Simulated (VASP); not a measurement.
# CeO2: structure and properties in VASP, part 9 of 11

What structure and properties does PBE + U give CeO2, and how near are they to the measured ones? The start is a cell from a database of measured crystal structures.

VASP 6.6.1, plane waves and PAW; the level of theory is named at each step.

Still holding for the runs below: Spin-orbit coupling is off here; with elements this heavy it splits and shifts levels by tenths of an eV or more. DFT+U on an f shell has many metastable occupations, and no search among them was made.

So far. Step 14 (Volume scan with PBE + U, volume scale 1.06): The pressure falls from -6.62 to -9.29 GPa. The parabola predicted -9.35 GPa, -0.06 GPa off. Step 16 (Fit for PBE + U): The fitted volume lies +0.15 % from the relaxed one. At a finite cutoff and mesh the minimum of the energy and the zero of the stress don't quite coincide, and the relaxation stops at a threshold. The relaxed cell has a = 5.501 Å (conventional setting).

### Step 17. Optical spectrum (PBE + U)

This step: PBE, DFT+U (Ce f 5 eV), spin-polarised from a ferromagnetic start (one magnetic atom a cell); plane waves and PAW (Ce, O) (VASP 6.6.1).

LOPTICS sums transitions from filled to empty bands. The mesh is finer than in the run before. NBANDS is raised for it.

The input, INCAR:

```
SYSTEM = CeO2
PREC = Accurate
ENCUT = 520
EDIFF = 1E-06
NELM = 100
ISMEAR = 0
SIGMA = 0.05
LREAL = .FALSE.
ALGO = Normal
GGA = PE
NBANDS = 36
ISPIN = 2
MAGMOM = 1 0 0
LDAU = .TRUE.
LDAUTYPE = 2
LDAUL = 3 -1
LDAUU = 5 0
LDAUJ = 0 0
LDAUPRINT = 1
LASPH = .TRUE.
LMAXMIX = 6
LORBIT = 11
LWAVE = .FALSE.
LCHARG = .FALSE.
KPAR = 2
LOPTICS = .TRUE.
NEDOS = 1500
CSHIFT = 0.1
```

The input, POSCAR:

```
CeO2
1.0
    0.0000000000      2.7505831653      2.7505831653
    2.7505831653      0.0000000000      2.7505831653
    2.7505831653      2.7505831653      0.0000000000
Ce O
1 2
Direct
    0.0000000000      0.0000000000      0.0000000000
    0.2500000000      0.2500000000      0.2500000000
    0.7500000000      0.7500000000      0.7500000000
```

The input, KPOINTS:

```
Automatic mesh
0
Gamma
8 8 8
0 0 0
```

The projector-augmented-wave data sets are Ce and O (PBE family, release 64).

On the command line:

```sh
$ mpirun -np 2 vasp_std
```

The log of the run:

```text
[... set-up lines as in an earlier step ...]
 entering main loop
       N       E                     dE             d eps       ncg     rms          rms(c)
DAV:   1     0.194602002098E+03    0.19460E+03   -0.10060E+04  4972   0.832E+02
DAV:   2    -0.100986570981E+02   -0.20470E+03   -0.16507E+03  4340   0.203E+02
DAV:   3    -0.305694895275E+02   -0.20471E+02   -0.19839E+02  4820   0.715E+01
DAV:   4    -0.310796388779E+02   -0.51015E+00   -0.50680E+00  6376   0.901E+00
DAV:   5    -0.310967436403E+02   -0.17105E-01   -0.17073E-01  6212   0.114E+00    0.240E+01
DAV:   6    -0.251986507778E+02    0.58981E+01   -0.15819E+01  5760   0.246E+01    0.108E+01
DAV:   7    -0.249209702073E+02    0.27768E+00   -0.38380E+00  5720   0.243E+01    0.123E+01
DAV:   8    -0.245314602217E+02    0.38951E+00   -0.50774E-01  5624   0.449E+00    0.822E+00
DAV:   9    -0.245336189090E+02   -0.21587E-02   -0.11552E+00  6112   0.908E+00    0.581E+00
DAV:  10    -0.243978611034E+02    0.13576E+00   -0.12297E-01  5712   0.276E+00    0.349E+00
DAV:  11    -0.243342414062E+02    0.63620E-01   -0.58628E-02  5948   0.211E+00    0.130E+00
DAV:  12    -0.243253120768E+02    0.89293E-02   -0.22348E-02  6724   0.113E+00    0.284E-01
DAV:  13    -0.243252843664E+02    0.27710E-04   -0.27930E-03  6712   0.343E-01    0.202E-01
DAV:  14    -0.243259410280E+02   -0.65666E-03   -0.81435E-04  6492   0.226E-01    0.301E-01
DAV:  15    -0.243259263805E+02    0.14648E-04   -0.20693E-04  4856   0.762E-02    0.292E-01
DAV:  16    -0.243251878010E+02    0.73858E-03   -0.55994E-04  4948   0.208E-01    0.118E-01
DAV:  17    -0.243250959933E+02    0.91808E-04   -0.92314E-05  6360   0.679E-02    0.716E-02
DAV:  18    -0.243250612602E+02    0.34733E-04   -0.22646E-05  6584   0.369E-02    0.388E-02
DAV:  19    -0.243250478123E+02    0.13448E-04   -0.15863E-05  6128   0.319E-02    0.112E-02
DAV:  20    -0.243250466725E+02    0.11398E-05   -0.32475E-06  5536   0.128E-02    0.191E-03
DAV:  21    -0.243250467333E+02   -0.60798E-07   -0.32126E-07  2604   0.336E-03
   1 F= -.24325047E+02 E0= -.24325047E+02  d E =-.177981E-10  mag=     0.0000
 optical routines
 imaginary and real dielectric function
 recalculating local potential from charge density
 direction            1
 direction            2
 direction            3
```

Elapsed: 2.3 min, on 2 MPI ranks of AMD EPYC 7R43, shared host; peak memory 0.54 GiB.

From OUTCAR (step 17):

```text
   k-points           NKPTS =     29   k-points in BZ     NKDIM =     29   number of bands    NBANDS=     36

   NELECT =      24.0000    total number of electrons

atom =   1  type =  1  l = 3

 onsite density matrix

spin component  1

  0.0386 -0.0000  0.0103  0.0000 -0.0000  0.0000  0.0000
 -0.0000  0.1384 -0.0000 -0.0000 -0.0000 -0.0000  0.0000
  0.0103 -0.0000  0.0333 -0.0000  0.0000 -0.0000  0.0000
  0.0000 -0.0000 -0.0000  0.0466  0.0000  0.0000  0.0000
 -0.0000 -0.0000  0.0000  0.0000  0.0333 -0.0000 -0.0103
  0.0000 -0.0000 -0.0000  0.0000 -0.0000  0.0253 -0.0000
  0.0000  0.0000  0.0000  0.0000 -0.0103 -0.0000  0.0386

spin component  2

 occupancies and eigenvectors

  o =  0.0253  v =  0.0000  0.0000  0.0000  0.0000  0.0000  0.0000  0.0000 -0.0036  0.0000  0.0046 -0.0000  0.0040  1.0000  0.0031      0.0000  0.0000  0.0000  0.0000  0.0000  0.0000  0.0000  0.0000  0.0000  0.0000  0.0000  0.0000  0.0000  0.0000
  o =  0.0253  v =  0.0000  0.0000  0.0000  0.0000  0.0000  0.0000  0.0000  0.0029 -0.0000 -0.0037 -0.0000  0.7906 -0.0050  0.6124      0.0000  0.0000  0.0000  0.0000  0.0000  0.0000  0.0000  0.0000  0.0000  0.0000  0.0000  0.0000  0.0000  0.0000
  o =  0.0253  v =  0.0000  0.0000  0.0000  0.0000  0.0000  0.0000  0.0000 -0.6124 -0.0000  0.7905  0.0000  0.0037 -0.0058  0.0029      0.0000  0.0000  0.0000  0.0000  0.0000  0.0000  0.0000  0.0000  0.0000  0.0000  0.0000  0.0000  0.0000  0.0000
  o =  0.0253  v =  0.0058  0.0000 -0.0075  0.0000  0.0002 -1.0000  0.0002  0.0000  0.0000  0.0000  0.0000  0.0000  0.0000  0.0000      0.0000  0.0000  0.0000  0.0000  0.0000  0.0000  0.0000  0.0000  0.0000  0.0000  0.0000  0.0000  0.0000  0.0000
  o =  0.0253  v = -0.0027  0.0000  0.0035  0.0000 -0.7906 -0.0003 -0.6124  0.0000  0.0000  0.0000  0.0000  0.0000  0.0000  0.0000      0.0000  0.0000  0.0000  0.0000  0.0000  0.0000  0.0000  0.0000  0.0000  0.0000  0.0000  0.0000  0.0000  0.0000
  o =  0.0253  v =  0.6123 -0.0000 -0.7905 -0.0000 -0.0035  0.0095 -0.0027  0.0000  0.0000  0.0000  0.0000  0.0000  0.0000  0.0000      0.0000  0.0000  0.0000  0.0000  0.0000  0.0000  0.0000  0.0000  0.0000  0.0000  0.0000  0.0000  0.0000  0.0000
  o =  0.0466  v =  0.0000  0.0000  0.0000  0.0000  0.0000  0.0000  0.0000  0.0009 -0.0000  0.0007 -0.9993 -0.0237 -0.0000  0.0305      0.0000  0.0000  0.0000  0.0000  0.0000  0.0000  0.0000  0.0000  0.0000  0.0000  0.0000  0.0000  0.0000  0.0000
  o =  0.0466  v =  0.0000  0.0000  0.0000  0.0000  0.0000  0.0000  0.0000 -0.0037 -0.0000 -0.0028  0.0386 -0.6119 -0.0000  0.7900      0.0000  0.0000  0.0000  0.0000  0.0000  0.0000  0.0000  0.0000  0.0000  0.0000  0.0000  0.0000  0.0000  0.0000
  o =  0.0466  v =  0.0000  0.0000  0.0000  0.0000  0.0000  0.0000  0.0000  0.7906 -0.0000  0.6124  0.0013 -0.0028 -0.0000  0.0036      0.0000  0.0000  0.0000  0.0000  0.0000  0.0000  0.0000  0.0000  0.0000  0.0000  0.0000  0.0000  0.0000  0.0000
  o =  0.0466  v = -0.0036 -0.0000 -0.0028 -0.0015 -0.6124  0.0000  0.7906  0.0000  0.0000  0.0000  0.0000  0.0000  0.0000  0.0000      0.0000  0.0000  0.0000  0.0000  0.0000  0.0000  0.0000  0.0000  0.0000  0.0000  0.0000  0.0000  0.0000  0.0000
  o =  0.0466  v = -0.0082  0.0000 -0.0064  0.9999 -0.0009  0.0000  0.0012  0.0000  0.0000  0.0000  0.0000  0.0000  0.0000  0.0000      0.0000  0.0000  0.0000  0.0000  0.0000  0.0000  0.0000  0.0000  0.0000  0.0000  0.0000  0.0000  0.0000  0.0000
  o =  0.0466  v =  0.7905  0.0000  0.6123  0.0104 -0.0028 -0.0000  0.0036  0.0000  0.0000  0.0000  0.0000  0.0000  0.0000  0.0000      0.0000  0.0000  0.0000  0.0000  0.0000  0.0000  0.0000  0.0000  0.0000  0.0000  0.0000  0.0000  0.0000  0.0000
  o =  0.1384  v =  0.0000  0.0000  0.0000  0.0000  0.0000  0.0000  0.0000  0.0000  1.0000 -0.0000 -0.0000 -0.0000 -0.0000  0.0000      0.0000  0.0000  0.0000  0.0000  0.0000  0.0000  0.0000  0.0000  0.0000  0.0000  0.0000  0.0000  0.0000  0.0000
  o =  0.1384  v =  0.0000 -1.0000 -0.0000  0.0000 -0.0000 -0.0000 -0.0000  0.0000  0.0000  0.0000  0.0000  0.0000  0.0000  0.0000      0.0000  0.0000  0.0000  0.0000  0.0000  0.0000  0.0000  0.0000  0.0000  0.0000  0.0000  0.0000  0.0000  0.0000

 E-fermi :   5.3620

 spin component 1
 k-point     1 :       0.0000    0.0000    0.0000
  band No.  band energies     occupation
    ...
      8       1.3843      1.00000
      9       1.3843      1.00000
     10       4.7388      1.00000
     11       4.7388      1.00000
     12       4.7388      1.00000
     13       7.5468      0.00000
     14       7.8959      0.00000
     15       7.8959      0.00000
     16       7.8959      0.00000
     17       8.2599      0.00000
    ...

 k-point     2 :       0.1250    0.0000    0.0000
  band No.  band energies     occupation
    ...
      8       1.5233      1.00000
      9       1.7544      1.00000
     10       4.5624      1.00000
     11       4.6525      1.00000
     12       4.6525      1.00000
     13       7.5635      0.00000
     14       7.8763      0.00000
     15       7.8763      0.00000
     16       7.8971      0.00000
     17       8.1454      0.00000
    ...

  Total       -0.0035032     -0.0035032     -0.0035032     -0.0000000      0.0000000     -0.0000000
  in kB       -0.1348582     -0.1348582     -0.1348582     -0.0000000      0.0000000     -0.0000000
  external PRESSURE =      -0.1348582 kB  Pullay stress =       0.0000000 kB

 POSITION                                       TOTAL-FORCE (eV/Angst)
 -----------------------------------------------------------------------------------
      0.00000      0.00000      0.00000        -0.000000      0.000000      0.000000
      1.37529      1.37529      1.37529         0.000000     -0.000000      0.000000
      4.12587      4.12587      4.12587        -0.000000      0.000000     -0.000000
 -----------------------------------------------------------------------------------
    total drift:                                0.000000     -0.000000      0.000000

  FREE ENERGIE OF THE ION-ELECTRON SYSTEM (eV)
  ---------------------------------------------------
  free  energy   TOTEN  =       -24.3250467333 eV

  energy  without entropy=      -24.3250467333  energy(sigma->0) =      -24.32504673

 plasma frequency squared (from intraband transitions) (eV^2)
  --------------------------------------------------------------------------------------
       0.000      -0.000       0.000
      -0.000       0.000      -0.000
       0.000      -0.000       0.000

 magnetization (x)
# of ion       s       p       d       f       tot
--------------------------------------------------
    1        0.000   0.000   0.000   0.000   0.000
    2        0.000  -0.000   0.000   0.000  -0.000
    3        0.000  -0.000   0.000   0.000  -0.000
--------------------------------------------------
tot          0.000  -0.000   0.000   0.000   0.000

[... 6 parts as in an earlier step ...]

[... 13 further parts left out ...]
```

These are independent-particle spectra without excitons or local fields, and fine structure depends on the mesh and on CSHIFT.

Numbers from this step:

| Item | Value |
| --- | --- |
| SCF cycles | 21 |
| bands | 36 |
| irreducible k-points | 29 |
| free energy (TOTEN) | -24.33 eV |
| Fermi energy | 5.362 eV |
| pressure | -0.01349 GPa |
| valence top at k | -0.25, 0.25, 0 |
| least direct gap at k | -0.25, 0.25, 0 |
| gap on the k-mesh | 2.249 eV |
| least direct gap on the k-mesh | 2.445 eV |

The imaginary dielectric function, xx has structure finer than the step of the table below, so its rows give means over 1 eV, whole bins alone (the curve runs from 0 to 25.0 eV). Peaks (eV: height): 2.9: 8.52, 6.9: 4.56, 8.7: 8.62, 9.1: 10.2, 10.9: 5.61, 20.0: 3.09, 22.1: 3.09.

Table of imaginary dielectric function, xx by photon energy; means over each step:

| photon energy (eV) | imaginary dielectric function, xx |
| --- | --- |
| 1 | 0.0708 |
| 2 | 0.492 |
| 3 | 6.34 |
| 4 | 4.37 |
| 5 | 3.60 |
| 6 | 2.90 |
| 7 | 3.44 |
| 8 | 5.13 |
| 9 | 8.22 |
| 10 | 4.47 |
| 11 | 4.36 |
| 12 | 1.65 |
| 13 | 0.701 |
| 14 | 0.479 |
| 15 | 0.697 |
| 16 | 0.819 |
| 17 | 0.667 |
| 18 | 0.869 |
| 19 | 1.89 |
| 20 | 2.48 |
| 21 | 2.13 |
| 22 | 2.71 |
| 23 | 2.39 |
| 24 | 2.37 |

Real dielectric function, xx against photon energy:

| photon energy (eV) | real dielectric function, xx |
| --- | --- |
| 0.0 | 6.71 |
| 0.5 | 6.78 |
| 1.0 | 7.01 |
| 1.5 | 7.48 |
| 2.0 | 8.49 |
| 2.5 | 11.4 |
| 3.0 | 6.92 |
| 3.5 | 4.35 |
| 4.0 | 3.34 |
| 4.5 | 4.15 |
| 5.0 | 3.77 |
| 5.5 | 3.49 |
| 6.0 | 3.92 |
| 6.5 | 4.64 |
| 7.0 | 3.12 |
| 7.5 | 4.43 |
| 8.0 | 5.42 |
| 8.5 | 4.33 |
| 9.0 | 3.13 |
| 9.5 | -2.19 |
| 10.0 | -0.256 |
| 10.5 | -0.332 |
| 11.0 | -1.81 |
| 11.5 | -2.42 |
| 12.0 | -1.49 |
| 12.5 | -1.12 |
| 13.0 | -0.537 |
| 13.5 | -0.0403 |
| 14.0 | 0.288 |
| 14.5 | 0.816 |
| 15.0 | 0.792 |
| 15.5 | 1.18 |
| 16.0 | 0.959 |
| 16.5 | 1.12 |
| 17.0 | 1.36 |
| 17.5 | 1.76 |
| 18.0 | 1.78 |
| 18.5 | 2.39 |
| 19.0 | 2.36 |
| 19.5 | 1.90 |
| 20.0 | 1.58 |
| 20.5 | 0.786 |
| 21.0 | 1.31 |
| 21.5 | 1.37 |
| 22.0 | 1.22 |
| 22.5 | 0.351 |
| 23.0 | -0.180 |
| 23.5 | 0.227 |
| 24.0 | 0.175 |
| 24.5 | -0.793 |

(Continued in part 10 of 11.)

[Lines on the potential files, build, host, timing and source positions are cut from VASP's logs without a mark.]

[Logs are printed without paths, hosts, clocks, repeated set-up lines and the standing remarks that a program may print on its own settings, such as how far it seeks lower states.]

[Hosts, paths, dates, database ids (printed as entryN), source tags and the programs' standing remarks are cut or masked in the printed files.]

[A measured line is paired with the nearest computed mode of its activity, which favours agreement.]

[In band tables of VASP the shares of atoms and orbitals are scaled to a sum of 1 inside the atoms' spheres.]
